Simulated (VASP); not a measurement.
# TiSi2 under strain, part 2 of 4

Aim: follow the pressure of TiSi2 through compression, expansion and shear. All runs use PBEsol. Left out of this account: at least 1 further run (self-consistent run: a reference on another mesh). The start is a computed cell from the Materials Project.

VASP 6.6.1; PBEsol; plane waves and PAW (Ti_sv, Si).

So far, pressure (GPa): step 2 (bands, cell as listed) -2.25.

## 3. Bands, volume times 1.04

The cell is expanded evenly, with fractional positions held.

Contents of INCAR:

```
SYSTEM = TiSi2
PREC = Accurate
ENCUT = 400
EDIFF = 1E-06
NELM = 100
ISMEAR = -1
SIGMA = 0.05
LREAL = .FALSE.
ALGO = Normal
GGA = PS
NBANDS = 36
LASPH = .TRUE.
LORBIT = 11
LWAVE = .FALSE.
LCHARG = .FALSE.
KPAR = 4
```

Contents of POSCAR:

```
TiSi2
1.0
    1.7883327548     -6.8482296503      0.0000000000
    1.7883327548      6.8482296503      0.0000000000
    0.0000000000      0.0000000000      3.6120895340
Ti Si
2 4
Direct
    0.8968819200      0.1031180800      0.7500000000
    0.1031180800      0.8968819200      0.2500000000
    0.5582514500      0.4417485500      0.7500000000
    0.4417485500      0.5582514500      0.2500000000
    0.2496851800      0.7503148200      0.7500000000
    0.7503148200      0.2496851800      0.2500000000
```

Contents of KPOINTS:

```
Automatic mesh
0
Gamma
9 9 9
0 0 0
```

Contents of KPOINTS_OPT:

```
Line mode
16
Line-mode
Reciprocal
  0.00000000   0.00000000   0.00000000 GAMMA
  0.26704826   0.26704826   0.00000000 X

  0.26704826   0.26704826   0.00000000 X
  0.00000000   0.50000000   0.00000000 S

  0.00000000   0.50000000   0.00000000 S
  0.00000000   0.50000000   0.50000000 R

  0.00000000   0.50000000   0.50000000 R
  0.26704826   0.26704826   0.50000000 A

  0.26704826   0.26704826   0.50000000 A
  0.00000000   0.00000000   0.50000000 Z

  0.00000000   0.00000000   0.50000000 Z
  0.00000000   0.00000000   0.00000000 GAMMA

  0.00000000   0.00000000   0.00000000 GAMMA
 -0.50000000   0.50000000   0.00000000 Y

 -0.50000000   0.50000000   0.00000000 Y
 -0.26704826   0.73295174   0.00000000 X1

 -0.26704826   0.73295174   0.00000000 X1
 -0.26704826   0.73295174   0.50000000 A1

 -0.26704826   0.73295174   0.50000000 A1
 -0.50000000   0.50000000   0.50000000 T

 -0.50000000   0.50000000   0.50000000 T
 -0.50000000   0.50000000   0.00000000 Y

  0.00000000   0.00000000   0.50000000 Z
 -0.50000000   0.50000000   0.50000000 T
```

PAW data sets: Ti_sv and Si (PBE family, release 64).

Command:

```bash
> mpirun -np 4 vasp_std
```

Log:

```text
[banner, memory and clock lines left out]
running    4 mpi-ranks, on    1 nodes
 distrk:  each k-point on    1 cores,    4 groups
 distr:  one band on    1 cores,    1 groups

 POSCAR found type information on POSCAR TiSi
 POSCAR found :  2 types and       6 ions
 [... a notice as in an earlier step ...]

 LDA part: xc-table for (Slater+PW92), standard interpolation
 POSCAR, INCAR and KPOINTS ok, starting setup
 FFT: planning ... GRIDC
 FFT: planning ... GRID_SOFT
 FFT: planning ... GRID
 WAVECAR not read
 entering main loop
       N       E                     dE             d eps       ncg     rms          rms(c)
DAV:   1     0.345058916595E+03    0.34506E+03   -0.15421E+04  9016   0.976E+02
DAV:   2    -0.816152343179E+01   -0.35322E+03   -0.33696E+03  9192   0.317E+02
DAV:   3    -0.448123460378E+02   -0.36651E+02   -0.35797E+02 13876   0.913E+01
DAV:   4    -0.477302358841E+02   -0.29179E+01   -0.28796E+01 12584   0.224E+01
DAV:   5    -0.478589296190E+02   -0.12869E+00   -0.12866E+00 12532   0.414E+00    0.186E+01
DAV:   6    -0.446755551932E+02    0.31834E+01   -0.21965E+01 11916   0.347E+01    0.817E+00
DAV:   7    -0.437278132440E+02    0.94774E+00   -0.59938E+00 10808   0.195E+01    0.583E+00
DAV:   8    -0.435937864013E+02    0.13403E+00   -0.64389E-01 10520   0.618E+00    0.984E-01
DAV:   9    -0.435822238334E+02    0.11563E-01   -0.71285E-02 11128   0.198E+00    0.579E-01
DAV:  10    -0.435830840697E+02   -0.86024E-03   -0.61350E-03 11912   0.509E-01    0.213E-01
DAV:  11    -0.435829412706E+02    0.14280E-03   -0.15021E-03 11956   0.306E-01    0.670E-02
DAV:  12    -0.435828904863E+02    0.50784E-04   -0.17379E-04 10996   0.104E-01    0.155E-02
DAV:  13    -0.435828920881E+02   -0.16017E-05   -0.13111E-05 12064   0.209E-02    0.704E-03
DAV:  14    -0.435828918524E+02    0.23561E-06   -0.39767E-06 10448   0.165E-02
   1 F= -.43582892E+02 E0= -.43576746E+02  d E =-.122907E-01
 Start KPOINTS_OPT (optional k-point list driver)
k-point batch [1-125\192]
       N       E                     dE             ncg
DAV:   1     0.678673669955E+04   -0.95799E+05     9056
DAV:   2    -0.370751773170E+05   -0.43862E+05     9188
DAV:   3    -0.418090495738E+05   -0.47339E+04    13780
DAV:   4    -0.421845844661E+05   -0.37553E+03    12236
DAV:   5    -0.422023442840E+05   -0.17760E+02    12064
DAV:   6    -0.422024628405E+05   -0.11856E+00    11752
DAV:   7    -0.422024659205E+05   -0.30800E-02    12236
DAV:   8    -0.422024659818E+05   -0.61232E-04    10628
DAV:   9    -0.422024659846E+05   -0.28058E-05     7428
DAV:  10    -0.422024659849E+05   -0.28622E-06     6168
k-point batch [126-192\192]
       N       E                     dE             ncg
DAV:   1     0.348703402402E+05   -0.63038E+05     4840
DAV:   2     0.112685325119E+05   -0.23602E+05     4868
DAV:   3     0.876208880662E+04   -0.25064E+04     7168
DAV:   4     0.854534515592E+04   -0.21674E+03     6700
DAV:   5     0.853547041295E+04   -0.98747E+01     6432
DAV:   6     0.853540995611E+04   -0.60457E-01     6468
DAV:   7     0.853540860271E+04   -0.13534E-02     6488
DAV:   8     0.853540858580E+04   -0.16909E-04     5992
DAV:   9     0.853540858534E+04   -0.45625E-06     3856
```

The job ended after 5 min (4 MPI ranks of AMD EPYC 7R43, shared host; peak memory 1.8 GiB; 16 min of CPU time).

Parts of OUTCAR (step 3):

```text
  LATTYP: Found a base centered orthorhombic cell.
 ALAT       =     3.5766655096
 B/A-ratio  =     3.8293934012
 C/A-ratio  =     1.0099042039

 Found    125 irreducible k-points:

   ENCUT  =  400.0 eV  29.40 Ry    5.42 a.u.  11.54 11.54  5.89*2*pi/ulx,y,z

   NELECT =      40.0000    total number of electrons

 E-fermi :   9.9923

 k-point     1 :       0.0000    0.0000    0.0000
  band No.  band energies     occupation
    ...
     15       7.4471      2.00000
     16       7.5303      2.00000
     17       7.9141      2.00000
     18       7.9149      2.00000
     19       7.9470      2.00000
     20      10.4357      0.00028
     21      10.5299      0.00004
     22      10.7681      0.00000
     23      10.8357      0.00000
     24      11.2959      0.00000
    ...

 k-point     2 :       0.1111   -0.0000    0.0000
  band No.  band energies     occupation
    ...
     15       7.2604      2.00000
     16       7.3803      2.00000
     17       7.6348      2.00000
     18       8.3726      2.00000
     19       8.4050      2.00000
     20      10.2951      0.00468
     21      10.5380      0.00004
     22      10.6940      0.00000
     23      10.8626      0.00000
     24      11.1315      0.00000
    ...

  Total       -4.1208092     -3.8073697     -4.1183385      0.0000000      0.0000000      0.0000000
  in kB      -74.6238993    -68.9478104    -74.5791569      0.0000000      0.0000000      0.0000000
  external PRESSURE =     -72.7169555 kB  Pullay stress =       0.0000000 kB

  energy-cutoff  :      400.00
  volume of cell :       88.47
      direct lattice vectors                 reciprocal lattice vectors
     1.788332755 -6.848229650  0.000000000     0.279590025 -0.073011570  0.000000000
     1.788332755  6.848229650  0.000000000     0.279590025  0.073011570  0.000000000
     0.000000000  0.000000000  3.612089534     0.000000000  0.000000000  0.276848066

 POSITION                                       TOTAL-FORCE (eV/Angst)
 -----------------------------------------------------------------------------------
      1.78833     -5.43588      2.70907         0.000000      0.081606     -0.000000
      1.78833      5.43588      0.90302         0.000000     -0.081606     -0.000000
      1.78833     -0.79784      2.70907         0.000000     -0.069756     -0.000000
      1.78833      0.79784      0.90302         0.000000      0.069756      0.000000
      1.78833      3.42843      2.70907         0.000000     -0.004865     -0.000000
      1.78833     -3.42843      0.90302         0.000000      0.004865      0.000000
 -----------------------------------------------------------------------------------
    total drift:                                0.000000     -0.000000     -0.000000

  FREE ENERGIE OF THE ION-ELECTRON SYSTEM (eV)
  ---------------------------------------------------
  free  energy   TOTEN  =       -43.5828918524 eV

  energy  without entropy=      -43.5706011359  energy(sigma->0) =      -43.57674649

 total charge
# of ion       s       p       d       tot
------------------------------------------
    1        2.157   6.130   2.066  10.353
    2        2.157   6.130   2.066  10.353
    3        0.770   0.894   0.000   1.664
    4        0.770   0.894   0.000   1.664
    5        0.750   0.862   0.000   1.613
    6        0.750   0.862   0.000   1.613
--------------------------------------------------
tot          7.353  15.772   4.133  27.258

[... 4 parts as in an earlier step ...]

[... 7 further parts left out ...]
```

Numbers from this step:

| Item | Value |
| --- | --- |
| free energy (TOTEN) | -43.58 eV |
| energy at zero smearing | -43.58 eV |
| Fermi energy | 9.992 eV |
| pressure | -7.272 GPa |

The electronic bands at the labelled points (eV, zero at the Fermi level; # counts the bands kept in this run):

```csv
point,#9,#10,#11,#12,#13,#14,#15,#16
Γ,-2.08,-2.08,-2.05,0.44,0.54,0.78,0.84,1.30
0.47 of the way,-2.23,-1.59,-1.29,-0.54,0.61,0.75,0.96,1.05
X,-1.67,-1.10,-0.75,-0.70,-0.23,1.03,1.37,1.44
0.47 of the way,-1.62,-1.26,-0.71,-0.69,-0.30,1.03,1.47,1.51
S,-1.61,-1.45,-0.65,-0.56,-0.53,1.04,1.35,1.53
0.47 of the way,-3.33,-2.60,-1.68,-1.54,0.72,1.05,1.55,1.76
R,-3.16,-3.16,-2.37,-2.37,1.64,1.64,1.75,1.75
0.47 of the way,-3.23,-3.23,-2.32,-2.32,1.65,1.65,1.75,1.75
A,-3.30,-3.30,-2.29,-2.29,1.68,1.68,1.75,1.75
0.47 of the way,-3.04,-3.04,-1.49,-1.49,0.60,0.60,1.66,1.66
Z,-1.57,-1.57,-0.05,-0.05,0.78,0.78,1.43,1.43
0.53 of the way,-1.86,-1.82,-0.64,-0.33,0.23,0.35,1.31,1.58
Γ,-2.08,-2.08,-2.05,0.44,0.54,0.78,0.84,1.30
0.47 of the way,-2.25,-1.99,-1.28,0.41,0.51,0.79,0.82,0.91
Y,-2.44,-1.92,-1.16,0.37,0.61,0.71,0.86,0.94
0.47 of the way,-2.60,-1.56,-0.32,-0.15,0.01,0.18,0.98,1.68
X1,-1.67,-1.10,-0.75,-0.70,-0.23,1.03,1.37,1.44
0.47 of the way,-2.85,-2.83,-1.71,-1.50,0.72,1.18,1.55,1.72
A1,-3.30,-3.30,-2.29,-2.29,1.68,1.68,1.75,1.75
0.47 of the way,-2.98,-2.98,-2.37,-2.37,1.60,1.60,1.69,1.69
T,-1.98,-1.98,-0.85,-0.85,0.40,0.40,1.55,1.55
0.47 of the way,-2.03,-1.77,-1.09,-0.36,0.42,0.70,0.91,1.38
Y,-2.44,-1.92,-1.16,0.37,0.61,0.71,0.86,0.94
jump to Z,-1.57,-1.57,-0.05,-0.05,0.78,0.78,1.43,1.43
0.47 of the way,-2.03,-2.03,-0.45,-0.45,0.55,0.55,1.53,1.53
T,-1.98,-1.98,-0.85,-0.85,0.40,0.40,1.55,1.55
```

Of the projections kept (Ti, Si), the largest for each band there, as a share of the weight inside these atoms' spheres; weight between the spheres isn't counted:

```csv
point,#9,#10,#11,#12,#13,#14,#15,#16
Γ,Ti 0.86,Si 0.54,Ti 0.57,Ti 1.00,Si 0.71,Ti 1.00,Ti 0.99,Ti 0.81
X,Ti 0.64,Ti 0.78,Ti 0.90,Ti 0.78,Ti 0.77,Ti 0.51,Ti 0.55,Ti 0.96
S,Ti 0.69,Ti 0.63,Ti 0.91,Ti 0.55,Ti 0.88,Si 0.59,Si 0.77,Ti 0.96
R,Si 0.58,Si 0.58,Ti 0.64,Ti 0.64,Ti 0.98,Ti 0.98,Ti 0.99,Ti 0.99
A,Si 0.62,Si 0.62,Ti 0.65,Ti 0.65,Ti 0.98,Ti 0.98,Ti 0.99,Ti 0.99
Z,Ti 0.85,Ti 0.85,Ti 0.76,Ti 0.76,Ti 0.53,Ti 0.53,Ti 0.63,Ti 0.63
```

Force by atom:

```csv
atom,x (eV/Å),y (eV/Å),z (eV/Å),size
Ti1,0.0000,0.0816,0.0000,0.0816
Ti2,0.0000,-0.0816,0.0000,0.0816
Si3,0.0000,-0.0698,0.0000,0.0698
Si4,0.0000,0.0698,0.0000,0.0698
Si5,0.0000,-0.0049,0.0000,0.0049
Si6,0.0000,0.0049,0.0000,0.0049
```

 The pressure is -7.27 GPa.

Between step 2 and this run (cell volume +4.0 %) the value for the pressure moves from -2.25 GPa to -7.27 GPa.

## 4. Bands, volume times 1.08

The cell is expanded evenly, with fractional positions held.

INCAR is that of step 3.

POSCAR: that of step 3 with these lines changed.

```diff
@@ -2,5 +2,5 @@
 1.0
-    1.7883327548     -6.8482296503      0.0000000000
-    1.7883327548      6.8482296503      0.0000000000
-    0.0000000000      0.0000000000      3.6120895340
+    1.8109722817     -6.9349253050      0.0000000000
+    1.8109722817      6.9349253050      0.0000000000
+    0.0000000000      0.0000000000      3.6578170407
 Ti Si
```

KPOINTS is that of step 3.

KPOINTS_OPT is that of step 3.

Command:

```bash
> mpirun -np 4 vasp_std
```

Log:

```text
[... set-up lines as in an earlier step ...]
 entering main loop
       N       E                     dE             d eps       ncg     rms          rms(c)
DAV:   1     0.338425360252E+03    0.33843E+03   -0.15400E+04  9032   0.969E+02
DAV:   2    -0.876589158816E+01   -0.34719E+03   -0.33199E+03  9168   0.313E+02
DAV:   3    -0.447937818808E+02   -0.36028E+02   -0.35214E+02 13784   0.898E+01
DAV:   4    -0.477284680780E+02   -0.29347E+01   -0.28957E+01 12580   0.224E+01
DAV:   5    -0.478638520187E+02   -0.13538E+00   -0.13534E+00 12552   0.418E+00    0.178E+01
DAV:   6    -0.446918181171E+02    0.31720E+01   -0.24049E+01 11940   0.351E+01    0.874E+00
DAV:   7    -0.435466248488E+02    0.11452E+01   -0.68251E+00 10752   0.205E+01    0.558E+00
DAV:   8    -0.434039336234E+02    0.14269E+00   -0.73930E-01 10360   0.642E+00    0.106E+00
DAV:   9    -0.433882103708E+02    0.15723E-01   -0.77772E-02 11192   0.204E+00    0.577E-01
DAV:  10    -0.433891305564E+02   -0.92019E-03   -0.78562E-03 11908   0.580E-01    0.245E-01
DAV:  11    -0.433888465156E+02    0.28404E-03   -0.23215E-03 11712   0.379E-01    0.832E-02
DAV:  12    -0.433887657379E+02    0.80778E-04   -0.25758E-04 10932   0.125E-01    0.172E-02
DAV:  13    -0.433887683226E+02   -0.25847E-05   -0.22382E-05 12132   0.274E-02    0.113E-02
DAV:  14    -0.433887669155E+02    0.14071E-05   -0.76553E-06 10936   0.224E-02    0.334E-03
DAV:  15    -0.433887667793E+02    0.13618E-06   -0.53924E-07  5776   0.632E-03
   1 F= -.43388767E+02 E0= -.43382348E+02  d E =-.128370E-01
 Start KPOINTS_OPT (optional k-point list driver)
k-point batch [1-125\192]
       N       E                     dE             ncg
DAV:   1     0.414557190749E+04   -0.96485E+05     9032
DAV:   2    -0.392738630700E+05   -0.43419E+05     9232
DAV:   3    -0.439491840575E+05   -0.46753E+04    13500
DAV:   4    -0.443550905773E+05   -0.40591E+03    12324
DAV:   5    -0.443751433812E+05   -0.20053E+02    11960
DAV:   6    -0.443752839582E+05   -0.14058E+00    11920
DAV:   7    -0.443752872140E+05   -0.32558E-02    12084
DAV:   8    -0.443752872779E+05   -0.63864E-04    10780
DAV:   9    -0.443752872806E+05   -0.27440E-05     7376
DAV:  10    -0.443752872809E+05   -0.25404E-06     6224
k-point batch [126-192\192]
       N       E                     dE             ncg
DAV:   1     0.326515336206E+05   -0.64623E+05     4856
DAV:   2     0.933489732412E+04   -0.23317E+05     4940
DAV:   3     0.685114131798E+04   -0.24838E+04     7224
DAV:   4     0.662727595048E+04   -0.22387E+03     6644
DAV:   5     0.661647080814E+04   -0.10805E+02     6392
DAV:   6     0.661640086778E+04   -0.69940E-01     6492
DAV:   7     0.661639931861E+04   -0.15492E-02     6456
DAV:   8     0.661639930148E+04   -0.17124E-04     6044
DAV:   9     0.661639930105E+04   -0.43074E-06     3884
```

The job ended after 4.7 min (4 MPI ranks; peak memory 1.9 GiB; 15 min of CPU time).

From OUTCAR (step 4):

```text
  LATTYP: Found a base centered orthorhombic cell.
 ALAT       =     3.6219445634
 B/A-ratio  =     3.8293934010
 C/A-ratio  =     1.0099042039

 Found    125 irreducible k-points:

   ENCUT  =  400.0 eV  29.40 Ry    5.42 a.u.  11.69 11.69  5.96*2*pi/ulx,y,z

   NELECT =      40.0000    total number of electrons

 E-fermi :   9.5309

 k-point     1 :       0.0000    0.0000    0.0000
  band No.  band energies     occupation
    ...
     15       7.0340      2.00000
     16       7.1655      2.00000
     17       7.4572      2.00000
     18       7.5345      2.00000
     19       7.5579      2.00000
     20       9.9166      0.00089
     21       9.9616      0.00036
     22      10.2737      0.00000
     23      10.3488      0.00000
     24      10.7922      0.00000
    ...

 k-point     2 :       0.1111    0.0000    0.0000
  band No.  band energies     occupation
    ...
     15       6.8727      2.00000
     16       6.9787      2.00000
     17       7.2572      2.00000
     18       7.9546      2.00000
     19       8.0074      2.00000
     20       9.8261      0.00544
     21      10.0582      0.00005
     22      10.0982      0.00002
     23      10.3705      0.00000
     24      10.6287      0.00000
    ...

  Total       -6.6067528     -5.9560869     -6.9589422      0.0000000     -0.0000000      0.0000000
  in kB     -115.2107694   -103.8642392   -121.3523656      0.0000000     -0.0000000      0.0000000
  external PRESSURE =    -113.4757914 kB  Pullay stress =       0.0000000 kB

  energy-cutoff  :      400.00
  volume of cell :       91.88
      direct lattice vectors                 reciprocal lattice vectors
     1.810972282 -6.934925305  0.000000000     0.276094783 -0.072098830  0.000000000
     1.810972282  6.934925305  0.000000000     0.276094783  0.072098830  0.000000000
     0.000000000  0.000000000  3.657817041     0.000000000  0.000000000  0.273387102

 POSITION                                       TOTAL-FORCE (eV/Angst)
 -----------------------------------------------------------------------------------
      1.81097     -5.50469      2.74336         0.000000      0.167194      0.000000
      1.81097      5.50469      0.91445         0.000000     -0.167194      0.000000
      1.81097     -0.80794      2.74336         0.000000      0.032742      0.000000
      1.81097      0.80794      0.91445         0.000000     -0.032742     -0.000000
      1.81097      3.47183      2.74336         0.000000     -0.012362      0.000000
      1.81097     -3.47183      0.91445         0.000000      0.012362     -0.000000
 -----------------------------------------------------------------------------------
    total drift:                                0.000000     -0.000000     -0.000000

  FREE ENERGIE OF THE ION-ELECTRON SYSTEM (eV)
  ---------------------------------------------------
  free  energy   TOTEN  =       -43.3887667793 eV

  energy  without entropy=      -43.3759297801  energy(sigma->0) =      -43.38234828

 total charge
# of ion       s       p       d       tot
------------------------------------------
    1        2.152   6.118   2.030  10.299
    2        2.152   6.118   2.030  10.299
    3        0.771   0.873   0.000   1.643
    4        0.771   0.873   0.000   1.643
    5        0.753   0.840   0.000   1.593
    6        0.753   0.840   0.000   1.593
--------------------------------------------------
tot          7.350  15.660   4.060  27.070

[... 5 parts as in an earlier step ...]

[... 6 further parts left out ...]
```

This step gave:

* SCF cycles: 15
* free energy (TOTEN): -43.39 eV
* energy at zero smearing: -43.38 eV
* Fermi energy: 9.531 eV
* pressure: -11.35 GPa

Electronic bands along the path, in eV, zero at the Fermi level; # counts the bands kept in this run:

| point | #9 | #10 | #11 | #12 | #13 | #14 | #15 | #16 |
| --- | --- | --- | --- | --- | --- | --- | --- | --- |
| Γ | -2.07 | -2.00 | -1.97 | 0.39 | 0.43 | 0.74 | 0.82 | 1.26 |
| 0.47 of the way | -2.15 | -1.57 | -1.23 | -0.51 | 0.51 | 0.72 | 0.92 | 1.01 |
| X | -1.60 | -1.06 | -0.70 | -0.67 | -0.22 | 0.92 | 1.34 | 1.36 |
| 0.53 of the way | -1.55 | -1.25 | -0.66 | -0.63 | -0.32 | 0.92 | 1.35 | 1.42 |
| S | -1.53 | -1.41 | -0.60 | -0.53 | -0.50 | 0.93 | 1.25 | 1.45 |
| 0.53 of the way | -3.42 | -2.59 | -1.68 | -1.68 | 0.83 | 1.04 | 1.49 | 1.67 |
| R | -3.09 | -3.09 | -2.28 | -2.28 | 1.56 | 1.56 | 1.65 | 1.65 |
| 0.47 of the way | -3.16 | -3.16 | -2.24 | -2.24 | 1.57 | 1.57 | 1.66 | 1.66 |
| A | -3.23 | -3.23 | -2.20 | -2.20 | 1.59 | 1.59 | 1.65 | 1.65 |
| 0.53 of the way | -2.70 | -2.70 | -1.27 | -1.27 | 0.46 | 0.46 | 1.55 | 1.55 |
| Z | -1.49 | -1.49 | -0.05 | -0.05 | 0.73 | 0.73 | 1.39 | 1.39 |
| 0.53 of the way | -1.77 | -1.77 | -0.63 | -0.33 | 0.24 | 0.34 | 1.24 | 1.46 |
| Γ | -2.07 | -2.00 | -1.97 | 0.39 | 0.43 | 0.74 | 0.82 | 1.26 |
| 0.53 of the way | -2.18 | -1.94 | -1.18 | 0.39 | 0.39 | 0.75 | 0.79 | 0.82 |
| Y | -2.32 | -1.89 | -1.11 | 0.37 | 0.60 | 0.69 | 0.77 | 0.82 |
| 0.47 of the way | -2.52 | -1.52 | -0.30 | -0.13 | 0.01 | 0.17 | 0.88 | 1.62 |
| X1 | -1.60 | -1.06 | -0.70 | -0.67 | -0.22 | 0.92 | 1.34 | 1.36 |
| 0.53 of the way | -2.95 | -2.75 | -1.85 | -1.56 | 0.83 | 1.17 | 1.49 | 1.67 |
| A1 | -3.23 | -3.23 | -2.20 | -2.20 | 1.59 | 1.59 | 1.65 | 1.65 |
| 0.47 of the way | -2.89 | -2.89 | -2.29 | -2.29 | 1.52 | 1.52 | 1.60 | 1.60 |
| T | -1.91 | -1.91 | -0.80 | -0.80 | 0.34 | 0.34 | 1.47 | 1.47 |
| 0.47 of the way | -1.98 | -1.68 | -1.04 | -0.40 | 0.41 | 0.68 | 0.84 | 1.31 |
| Y | -2.32 | -1.89 | -1.11 | 0.37 | 0.60 | 0.69 | 0.77 | 0.82 |
| jump to Z | -1.49 | -1.49 | -0.05 | -0.05 | 0.73 | 0.73 | 1.39 | 1.39 |
| 0.53 of the way | -2.03 | -2.03 | -0.50 | -0.50 | 0.46 | 0.46 | 1.45 | 1.45 |
| T | -1.91 | -1.91 | -0.80 | -0.80 | 0.34 | 0.34 | 1.47 | 1.47 |

Of the projections kept (Ti, Si), the largest for each band there, as a share of the weight inside these atoms' spheres; weight between the spheres isn't counted:

```csv
point,#9,#10,#11,#12,#13,#14,#15,#16
Γ,Si 0.57,Ti 0.57,Ti 0.86,Si 0.67,Ti 1.00,Ti 1.00,Ti 0.99,Ti 0.82
X,Ti 0.65,Ti 0.78,Ti 0.90,Ti 0.79,Ti 0.77,Ti 0.52,Ti 0.56,Ti 0.96
S,Ti 0.70,Ti 0.62,Ti 0.91,Ti 0.56,Ti 0.88,Si 0.58,Si 0.77,Ti 0.96
R,Si 0.59,Si 0.59,Ti 0.65,Ti 0.65,Ti 0.98,Ti 0.98,Ti 0.99,Ti 0.99
A,Si 0.63,Si 0.63,Ti 0.65,Ti 0.65,Ti 0.99,Ti 0.99,Ti 0.99,Ti 0.99
Z,Ti 0.85,Ti 0.85,Ti 0.76,Ti 0.76,Ti 0.54,Ti 0.54,Ti 0.63,Ti 0.63
```

Force by atom:

```
atom  x (eV/Å)  y (eV/Å)  z (eV/Å)   size
 Ti1     0.000     0.167     0.000  0.167
 Ti2     0.000    -0.167     0.000  0.167
 Si3     0.000     0.033     0.000  0.033
 Si4     0.000    -0.033     0.000  0.033
 Si5     0.000    -0.012     0.000  0.012
 Si6     0.000     0.012     0.000  0.012
```

 The pressure is -11.35 GPa.

Between step 2 and this run (cell volume +8.0 %) the value for the pressure moves from -2.25 GPa to -11.3 GPa.

[end of part 2 of 4]

[Lines on the potential files, build, host, timing and source positions are cut from VASP's logs without a mark.]

[Logs are printed without paths, hosts, clocks, repeated set-up lines and the standing remarks that a program may print on its own settings, such as how far it seeks lower states.]

[Hosts, paths, dates, database ids (printed as entryN), source tags and the programs' standing remarks are cut or masked in the printed files.]

[A measured line is paired with the nearest computed mode of its activity, which favours agreement.]

[In band tables of VASP the shares of atoms and orbitals are scaled to a sum of 1 inside the atoms' spheres.]
